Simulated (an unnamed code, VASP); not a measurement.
**TaSe2 in two plane-wave programs**

One calculation is typed for both programs; each brings its own data sets. How far apart do they land? The structure shown comes from an earlier run, which isn't shown and may have moved the atoms alone.

Calculated with the unnamed code; plane waves, with VASP 6.6.1 beside it; LDA.

### Step 1. The structure

The structure is hexagonal, space group P6_3/mmc (No. 194). Conventional cell: a = 3.394 Å, b = 3.394 Å, c = 12.271 Å, α = 90.00°, β = 90.00°, γ = 120.00°. Nearest to Ta lie 6 Se at 2.57 Å. Se has 3 Ta at 2.57 Å nearest. Farther neighbours and most contacts between anions are not listed.

Coordinates:

```cif
data_structure
_symmetry_space_group_name_H-M 'P6_3/mmc'
_symmetry_Int_Tables_number 194
_cell_length_a 3.3938
_cell_length_b 3.3938
_cell_length_c 12.2711
_cell_angle_alpha 90.000
_cell_angle_beta 90.000
_cell_angle_gamma 120.000
_cell_volume 122.40
loop_
_atom_site_label
_atom_site_type_symbol
_atom_site_symmetry_multiplicity
_atom_site_Wyckoff_symbol
_atom_site_fract_x
_atom_site_fract_y
_atom_site_fract_z
_atom_site_occupancy
Ta1 Ta 2 b 0.00000 0.00000 0.25000 1
Se1 Se 4 f 0.33333 0.66667 0.11431 1
```

### Step 2. The unnamed code: elastic constants, LDA

The unnamed code runs on its default PAW (the set named soft_2) files.

Elastic constants are differences of stresses under small strains, so they test the stress and the mesh.

input.yaml

```yaml
crystal:
  lattice:
    - [3.3937783555, 0.0, 0.0]
    - [-1.6968891778, 2.9390982707, 0.0]
    - [0.0, 0.0, 12.2710802914]
  atoms:
    - { symbol: Ta, position: [0.0, 0.0, 0.25] }
    - { symbol: Ta, position: [0.0, 0.0, 0.75] }
    - { symbol: Se, position: [0.3333333333, 0.6666666667, 0.1143113579] }
    - { symbol: Se, position: [0.6666666667, 0.3333333333, 0.6143113579] }
    - { symbol: Se, position: [0.3333333333, 0.6666666667, 0.3856886421] }
    - { symbol: Se, position: [0.6666666667, 0.3333333333, 0.8856886421] }
kpoints:
  mp_grid: { grid: [4, 4, 4] }
hamiltonian:
  xc: lda
scf:
  occupations: { method: methfessel_paxton, width: 0.25 }
output:
  forces: true
  stress: true
  eigenvalues: true
elastic:
  mode: relaxed_ion
  stencil: two_point
  amplitude: 0.01
```

The run is started by

```
$ dft run input.yaml --threads 8 --pin off --max-ram 16384MiB --backend cpu --events-out ev --progress --plain --runs-dir out
```

Numbers of over 12 decimals in the logs are rounded to 6 here.

What it wrote:

```text
Engine: dft, aarch64-unknown-linux-gnu
Pseudopotentials: kind: paw
Pseudopotential: Ta, paw, valence charge 13, recommended cutoff 420 eV (normal), Ta.paw
Pseudopotential: Se, paw, valence charge 16, recommended cutoff 420 eV (normal), Se.paw
Functional definition: SPW92
  exchange = slater_x
  correlation = pw_c
Crystal: 6 atoms, lattice volume = 122.400 Å³
Basis set: ecut = 420 eV, 2405 PW (Γ)
Bands: 54, of which v1, the nominal top of the filled ones, is band 45 counted from 1 (44 counted from 0)
Symmetry: 24 space group operations
Space group: P63/mmc (ITA 194), of the structure as read, at distance tolerance 5.0e-5 Å
k-points: 12 of 64
Non-local potential: Ta, projectors of the file, l = 0: 3, l = 1: 2, l = 2: 2, l = 3: 1
Non-local potential: Se, projectors of the file, l = 0: 2, l = 1: 2, l = 2: 3, l = 3: 1
PAW form: soft (Blöchl's): semilocal exchange-correlation on the pseudo side does not see the compensation charge
PAW frozen core: Ta, regenerated for the run's functional, and the local potential with it (the file was generated under x = pbe(κ = 0.804, μ = 0.219515), c = pbe(β = 0.066725))
PAW frozen core: Se, regenerated for the run's functional, and the local potential with it (the file was generated under x = pbe(κ = 0.804, μ = 0.219515), c = pbe(β = 0.066725))
PAW one-centre angular grid: Ta, 590 points (default); XC on 64 Gauss nodes
PAW one-centre angular grid: Se, 590 points (default); XC on 64 Gauss nodes
Initial density: superposition of atomic densities (neutral atoms: chi_scale 0, normalization atom), corrected by the library's trained network
Initial wavefunctions: pseudopotential atomic-orbital guess
Functional: x = slater, c = lda
SCF iter   1: F=—  HF=-40903.196397 eV  |F-HF|=—  |Δ(HF+E_count)|=         —  Δρ=6.08e-3  dr2=3.13e-2  ethr=1.77e-3  ⟨swp⟩=5.2  Hψ=2234  notcnv=0
preconditioner: auto → LDOS  [metal: Δε(μ)=0.017 eV  Ē_g=8.537 eV  σ=0.250 eV  W_gap=0.06  n_scr=40 (ndim 8)  ℏωp=19.6 eV  f_vac=0.017  D(μ)=6.69/eV (n_scr^D=66)  β→1.0]
SCF iter   2: F=—  HF=-40903.193298 eV  |F-HF|=—  |Δ(HF+E_count)|=   3.10e-3  S|Δr|=    0.00e0  Δρ=1.80e-3  dr2=3.35e-3  ethr=3.48e-5  ⟨swp⟩=2.2  Hψ=1088  notcnv=0
SCF iter   3: F=—  HF=-40903.192869 eV  |F-HF|=—  |Δ(HF+E_count)|=   4.28e-4  S|Δr|=    0.00e0  Δρ=7.30e-4  dr2=7.93e-4  ethr=3.72e-6  ⟨swp⟩=2.0  Hψ=1155  notcnv=0
SCF iter   4: F=—  HF=-40903.192678 eV  |F-HF|=—  |Δ(HF+E_count)|=   1.92e-4  S|Δr|=    0.00e0  Δρ=3.19e-4  dr2=9.67e-5  ethr=8.81e-7  ⟨swp⟩=2.0  Hψ=1131  notcnv=0
SCF iter   5: F=—  HF=-40903.192689 eV  |F-HF|=—  |Δ(HF+E_count)|=   1.09e-5  S|Δr|=    0.00e0  Δρ=1.07e-4  dr2=9.02e-6  ethr=1.07e-7  ⟨swp⟩=2.6  Hψ=1076  notcnv=0
SCF iter   6: F=—  HF=-40903.192691 eV  |F-HF|=—  |Δ(HF+E_count)|=   2.17e-6  S|Δr|=    0.00e0  Δρ=2.51e-5  dr2=1.15e-6  ethr=1.00e-8  ⟨swp⟩=2.0  Hψ=1119  notcnv=0
SCF iter   7: F=—  HF=-40903.192688 eV  |F-HF|=—  |Δ(HF+E_count)|=   2.71e-6  S|Δr|=    0.00e0  Δρ=8.41e-6  dr2=9.71e-8  ethr=1.27e-9  ⟨swp⟩=2.0  Hψ=1131  notcnv=0
SCF iter   8: F=—  HF=-40903.192688 eV  |F-HF|=—  |Δ(HF+E_count)|=   1.85e-8  S|Δr|=    0.00e0  Δρ=3.45e-6  dr2=3.58e-8  ethr=1.08e-10  ⟨swp⟩=3.0  Hψ=1128  notcnv=0
SCF iter   9: F=—  HF=-40903.192688 eV  |F-HF|=—  |Δ(HF+E_count)|=   4.71e-9  S|Δr|=    0.00e0  Δρ=7.06e-7  dr2=9.78e-10  ethr=3.97e-11  ⟨swp⟩=2.0  Hψ=721  notcnv=0
SCF iter  10: F=—  HF=-40903.192688 eV  |F-HF|=—  |Δ(HF+E_count)|=  1.46e-11  S|Δr|=    0.00e0  Δρ=1.06e-7  dr2=1.20e-11  ethr=1.09e-12  ⟨swp⟩=2.0  Hψ=771  notcnv=0
[...]
SCF 1 converged in 12 iterations: F = -40903.192688 eV  dr2 = 1.99e-14
  greatest PAW one-centre occupation: 1.000 electrons in one spin orbital (limit 2), on the Ta atom at site 1 (counted from 0), in its partial waves of l = 0
relax step   1: F+E_penalty+E_count = -40903.19268796 eV  Δ(F+E_penalty+E_count) = +0.000e0 eV  max|allowed force component| = 2.776e-4 eV/Å  Δτ_max = 0.0000 Å  (12 SCF iters, accepted)
Initial density: handed on by an earlier stage of this run
Initial wavefunctions: pseudopotential atomic-orbital guess (no wavefunctions were taken with the density)
[...]
SCF iter   1: F=—  HF=-40903.192779 eV  |F-HF|=—  |Δ(HF+E_count)|=         —  Δρ=4.39e-4  dr2=4.06e-4  ethr=7.00e-7  ⟨swp⟩=2.9  Hψ=3614  notcnv=0
[...]
SCF iter   2: F=—  HF=-40903.192009 eV  |F-HF|=—  |Δ(HF+E_count)|=   5.49e-9  S|Δr|=    0.00e0  Δρ=2.97e-6  dr2=1.32e-8  ethr=3.83e-11  ⟨swp⟩=2.0  Hψ=2552  notcnv=0  defer=46
SCF iter   3: F=—  HF=-40903.192009 eV  |F-HF|=—  |Δ(HF+E_count)|=   5.21e-9  S|Δr|=    0.00e0  Δρ=4.59e-7  dr2=4.94e-10  ethr=1.46e-11  ⟨swp⟩=2.0  Hψ=1790  notcnv=0  defer=46
SCF iter   4: F=—  HF=-40903.192009 eV  |F-HF|=—  |Δ(HF+E_count)|=  4.37e-11  S|Δr|=    0.00e0  Δρ=1.18e-7  dr2=7.44e-11  ethr=5.49e-13 (applied; sched 1.00e-12)  ⟨swp⟩=2.1  Hψ=1667  notcnv=0  defer=46
SCF iter   5: F=—  HF=-40903.192009 eV  |F-HF|=—  |Δ(HF+E_count)|=  2.18e-11  S|Δr|=    0.00e0  Δρ=4.76e-8  dr2=1.01e-11  ethr=8.27e-14 (applied; sched 1.00e-12)  ⟨swp⟩=2.7  Hψ=2078  notcnv=0  defer=59
SCF iter   6: F=—  HF=-40903.192009 eV  |F-HF|=—  |Δ(HF+E_count)|=  1.46e-11  S|Δr|=    0.00e0  Δρ=1.85e-8  dr2=4.72e-13  ethr=1.13e-14 (applied; sched 1.00e-12)  ⟨swp⟩=2.8  Hψ=2325  notcnv=0  defer=66
SCF iter   7: F=-40903.192009 eV  HF=-40903.192009 eV  |F-HF|=1.46e-11  |Δ(HF+E_count)|=  7.28e-12  S|Δr|=    0.00e0  Δρ=4.23e-9  dr2=4.21e-14  ethr=1.00e-12  ⟨swp⟩=4.0  Hψ=4585  notcnv=0
SCF 42 converged in 7 iterations: F = -40903.192009 eV  dr2 = 4.21e-14
relax step   6: F+E_penalty+E_count = -40903.19200871 eV  Δ(F+E_penalty+E_count) = -4.089e-9 eV  max|allowed force component| = 8.160e-6 eV/Å  Δτ_max = 0.0001 Å  (7 SCF iters, accepted)
iter 1 solved again at ethr=1.00e-12 eV; its pass at ethr=3.10e-3 eV (dr2=2.61e-14 eV) is discarded
SCF iter   1: F=—  HF=-40903.192009 eV  |F-HF|=—  |Δ(HF+E_count)|=         —  Δρ=4.26e-9  dr2=4.25e-14  ethr=1.00e-12  ⟨swp⟩=1.8  Hψ=4024  notcnv=0
SCF iter   2: F=-40903.192009 eV  HF=-40903.192009 eV  |F-HF|=7.28e-12  |Δ(HF+E_count)|=  7.28e-12  S|Δr|=    0.00e0  Δρ=1.91e-9  dr2=5.26e-15  ethr=1.00e-12  ⟨swp⟩=4.9  Hψ=4767  notcnv=0
SCF 43 converged in 2 iterations: F = -40903.192009 eV  dr2 = 5.26e-15
SCF converged after 10 iterations
Stability not checked: this state was not tested for a lower state beside it, because cold or Methfessel-Paxton smearing, or corrected tetrahedra, fill the levels in a way that the test cannot read (fill_not_monotonic; see scf.lower_state_search)
Free energy (F): -40903.192688 eV
Harris-Foulkes:  -40903.192688 eV  (|F-HF|=0.00e0)
Internal energy: -40903.156158 eV  (E = F + TS)
E sigma→0 (E₀):  -40903.183556 eV
Entropy (-TS):   -0.036530 eV (-6.088 meV/atom)
Fermi energy:    12.071215 eV
--- Per-component energies (eV) ---
  E_band       = -1669.293046
  E_kinetic    = 1216.344973
  E_local      = -10519.542011  (includes V_loc(G=0)·N_el)
  E_nonlocal   = -2315.967815
  E_hartree    = 5069.968228
  E_xc         = -852.185744
  E_vxc        = -807.471156  (∫ρ·V_xc dr)
  E_paw        = -23605.848440  (= ΣΔE_a)
  E_vpaw       = 617.408622  (= ΣTr[D̂ρ^β])
  E_aug_tail   = -0.002115  (compensation charges beyond the density's cutoff)
  E_ewald      = -9905.310490
  E_core_change = 9.387255  (= ΣΔE_core)
  E_smearing   = -0.036530  (= −TS)
  E_closure    = 0.000000  (closes the sum)
  Σ components = -40903.192688   (vs F -40903.192688, Δ=0.00e0)
--- Forces (eV/Å), atoms counted from 1 ---
  atom   1  Ta    -0.00000000     0.00000000     0.00000000
  atom   2  Ta     0.00000000    -0.00000000     0.00000000
  atom   3  Se     0.00000000     0.00000000     0.00000002
  atom   4  Se    -0.00000000    -0.00000000     0.00000002
  atom   5  Se     0.00000000     0.00000000    -0.00000002
  atom   6  Se    -0.00000000    -0.00000000    -0.00000002
  max |Σ_I F_I| component: 6.94e-18 eV/Å
--- Stress (GPa, compression-positive) ---
       -0.005563       0.000000       0.000000
        0.000000      -0.005563       0.000000
        0.000000       0.000000      -0.012590
  P = ⅓ Tr σ = -0.0079 GPa (-0.079 kbar)
--- Band table (eV; the first three rows and the last of 12) ---
  k-point 0: bands = [... 41 lower, 11.2717, 11.2717, 12.2428, 12.3329, 13.5146, 15.1947, 15.1947, 15.3441, ... 5 higher]
  k-point 1: bands = [... 41 lower, 11.2622, 11.2622, 11.4226, 12.9173, 13.4633, 15.2064, 15.2064, 15.3075, ... 5 higher]
  k-point 2: bands = [... 41 lower, 11.2381, 11.2381, 11.2381, 13.2862, 13.2862, 15.2461, 15.2461, 15.2461, ... 5 higher]
  k-point 11: bands = [... 41 lower, 9.3079, 10.5668, 10.5668, 12.2305, 12.2305, 14.8255, 14.8255, 15.6376, ... 5 higher]
--- Elastic constants: 3 strain directions × 2 members + reference (group order 24) ---
  dense FFT box of the reference and of every strained cell: 24×24×90
  strains applied: 11, 33, 23; error gains: componentwise 1.00 (the most a stress slope's error grows in a printed constant), spectral 1.41 (1 for all six strains in a standard setting)
  reference relaxed by the batch: 3 steps; max|allowed force component| 2.78e-4 eV/Å at the deck's positions, 4.62e-8 at the last accepted step, 2.15e-8 by the solve of record
  largest displacement 1.7e-5 Å; the constants are those of the deck's cell at these positions:
  atoms:
    - { symbol: Ta, position: [0, 0, 0.250000] }
    - { symbol: Ta, position: [0, 0, 0.75] }
    - { symbol: Se, position: [0.333333, 0.666667, 0.114310] }
    - { symbol: Se, position: [0.666667, 0.333333, 0.614310] }
    - { symbol: Se, position: [0.333333, 0.666667, 0.385690] }
    - { symbol: Se, position: [0.666667, 0.333333, 0.885690] }
  C = ∂σ_k/∂η_j (tension-positive GPa; Voigt order 11 22 33 23 13 12):
       173.705     67.180     17.530      0.000      0.000      0.000
        67.180    173.705     17.530      0.000      0.000      0.000
        17.322     17.322     55.510      0.000      0.000      0.000
         0.000      0.000      0.000     17.560     -0.000      0.000
         0.000      0.000      0.000     -0.000     17.560      0.000
        -0.000      0.000     -0.000      0.000      0.000     53.263
  reference stress σ⁰ (GPa):      0.006      0.006      0.013     -0.000     -0.000     -0.000
  C* (energy form; C + prestress term) asymmetry max|C*_kj − C*_jk| = 2.004e-1 GPa — a small one proves nothing (zero by symmetry where the batch's group is 432, −43m or m−3m); a large one is finite-difference/SCF noise where every solve meets its electron count
  moduli (Voigt/Reuss/Hill, GPa): K = 67.44/45.23/56.34   G = 37.74/27.30/32.52   E = 81.81   ν = 0.258
  mechanically stable: yes (min eigenvalue of sym C = 17.56 GPa)
  strain η (Voigt 11):  stress-route row diagonal C_11 = 173.71 GPa, energy-path curvature d²(F+E_count+ΔE)/dδ²/Ω₀ = 173.70 GPa
         δ    σ_11 (GPa)             F (eV)   n_scf  n_hpsi   n_pw
    -1.000e-2      -1.8056      -40903.1859273       2    8103   2397   relax 7 steps, max|allowed force component| 1.52e-5 eV/Å
     1.000e-2       1.6685      -40903.1862109       2    8125   2448   relax 4 steps, max|allowed force component| 2.19e-5 eV/Å
  strain η (Voigt 33):  stress-route row diagonal C_33 = 55.51 GPa, energy-path curvature d²(F+E_count+ΔE)/dδ²/Ω₀ = 55.75 GPa
         δ    σ_33 (GPa)             F (eV)   n_scf  n_hpsi   n_pw
    -1.000e-2      -0.6067      -40903.1904623       2    4684   2393   relax 4 steps, max|allowed force component| 1.53e-8 eV/Å
     1.000e-2       0.5035      -40903.1906282       2    4663   2441   relax 4 steps, max|allowed force component| 3.23e-9 eV/Å
  strain η (Voigt 23):  stress-route row diagonal C_44 = 17.56 GPa, energy-path curvature d²(F+E_count+ΔE)/dδ²/Ω₀ = 17.60 GPa
         δ    σ_23 (GPa)             F (eV)   n_scf  n_hpsi   n_pw
    -1.000e-2      -0.1756      -40903.1920087       2    9302   2415   relax 8 steps, max|allowed force component| 6.30e-6 eV/Å
     1.000e-2       0.1756      -40903.1920087       2    9297   2415   relax 6 steps, max|allowed force component| 8.16e-6 eV/Å
```

It took 48 s on 8 threads of Arm Neoverse V1, shared host; peak memory 0.7 GiB.

(Part 1 of 2 ends here.)

[Lines on the potential files, build, host, timing and source positions are cut from VASP's logs without a mark.]

[Logs are printed without paths, hosts, clocks, repeated set-up lines and the standing remarks that a program may print on its own settings, such as how far it seeks lower states.]

[Hosts, paths, dates, database ids (printed as entryN), source tags and the programs' standing remarks are cut or masked in the printed files.]

[VASP runs that did not converge can be left out without a line of their own.]
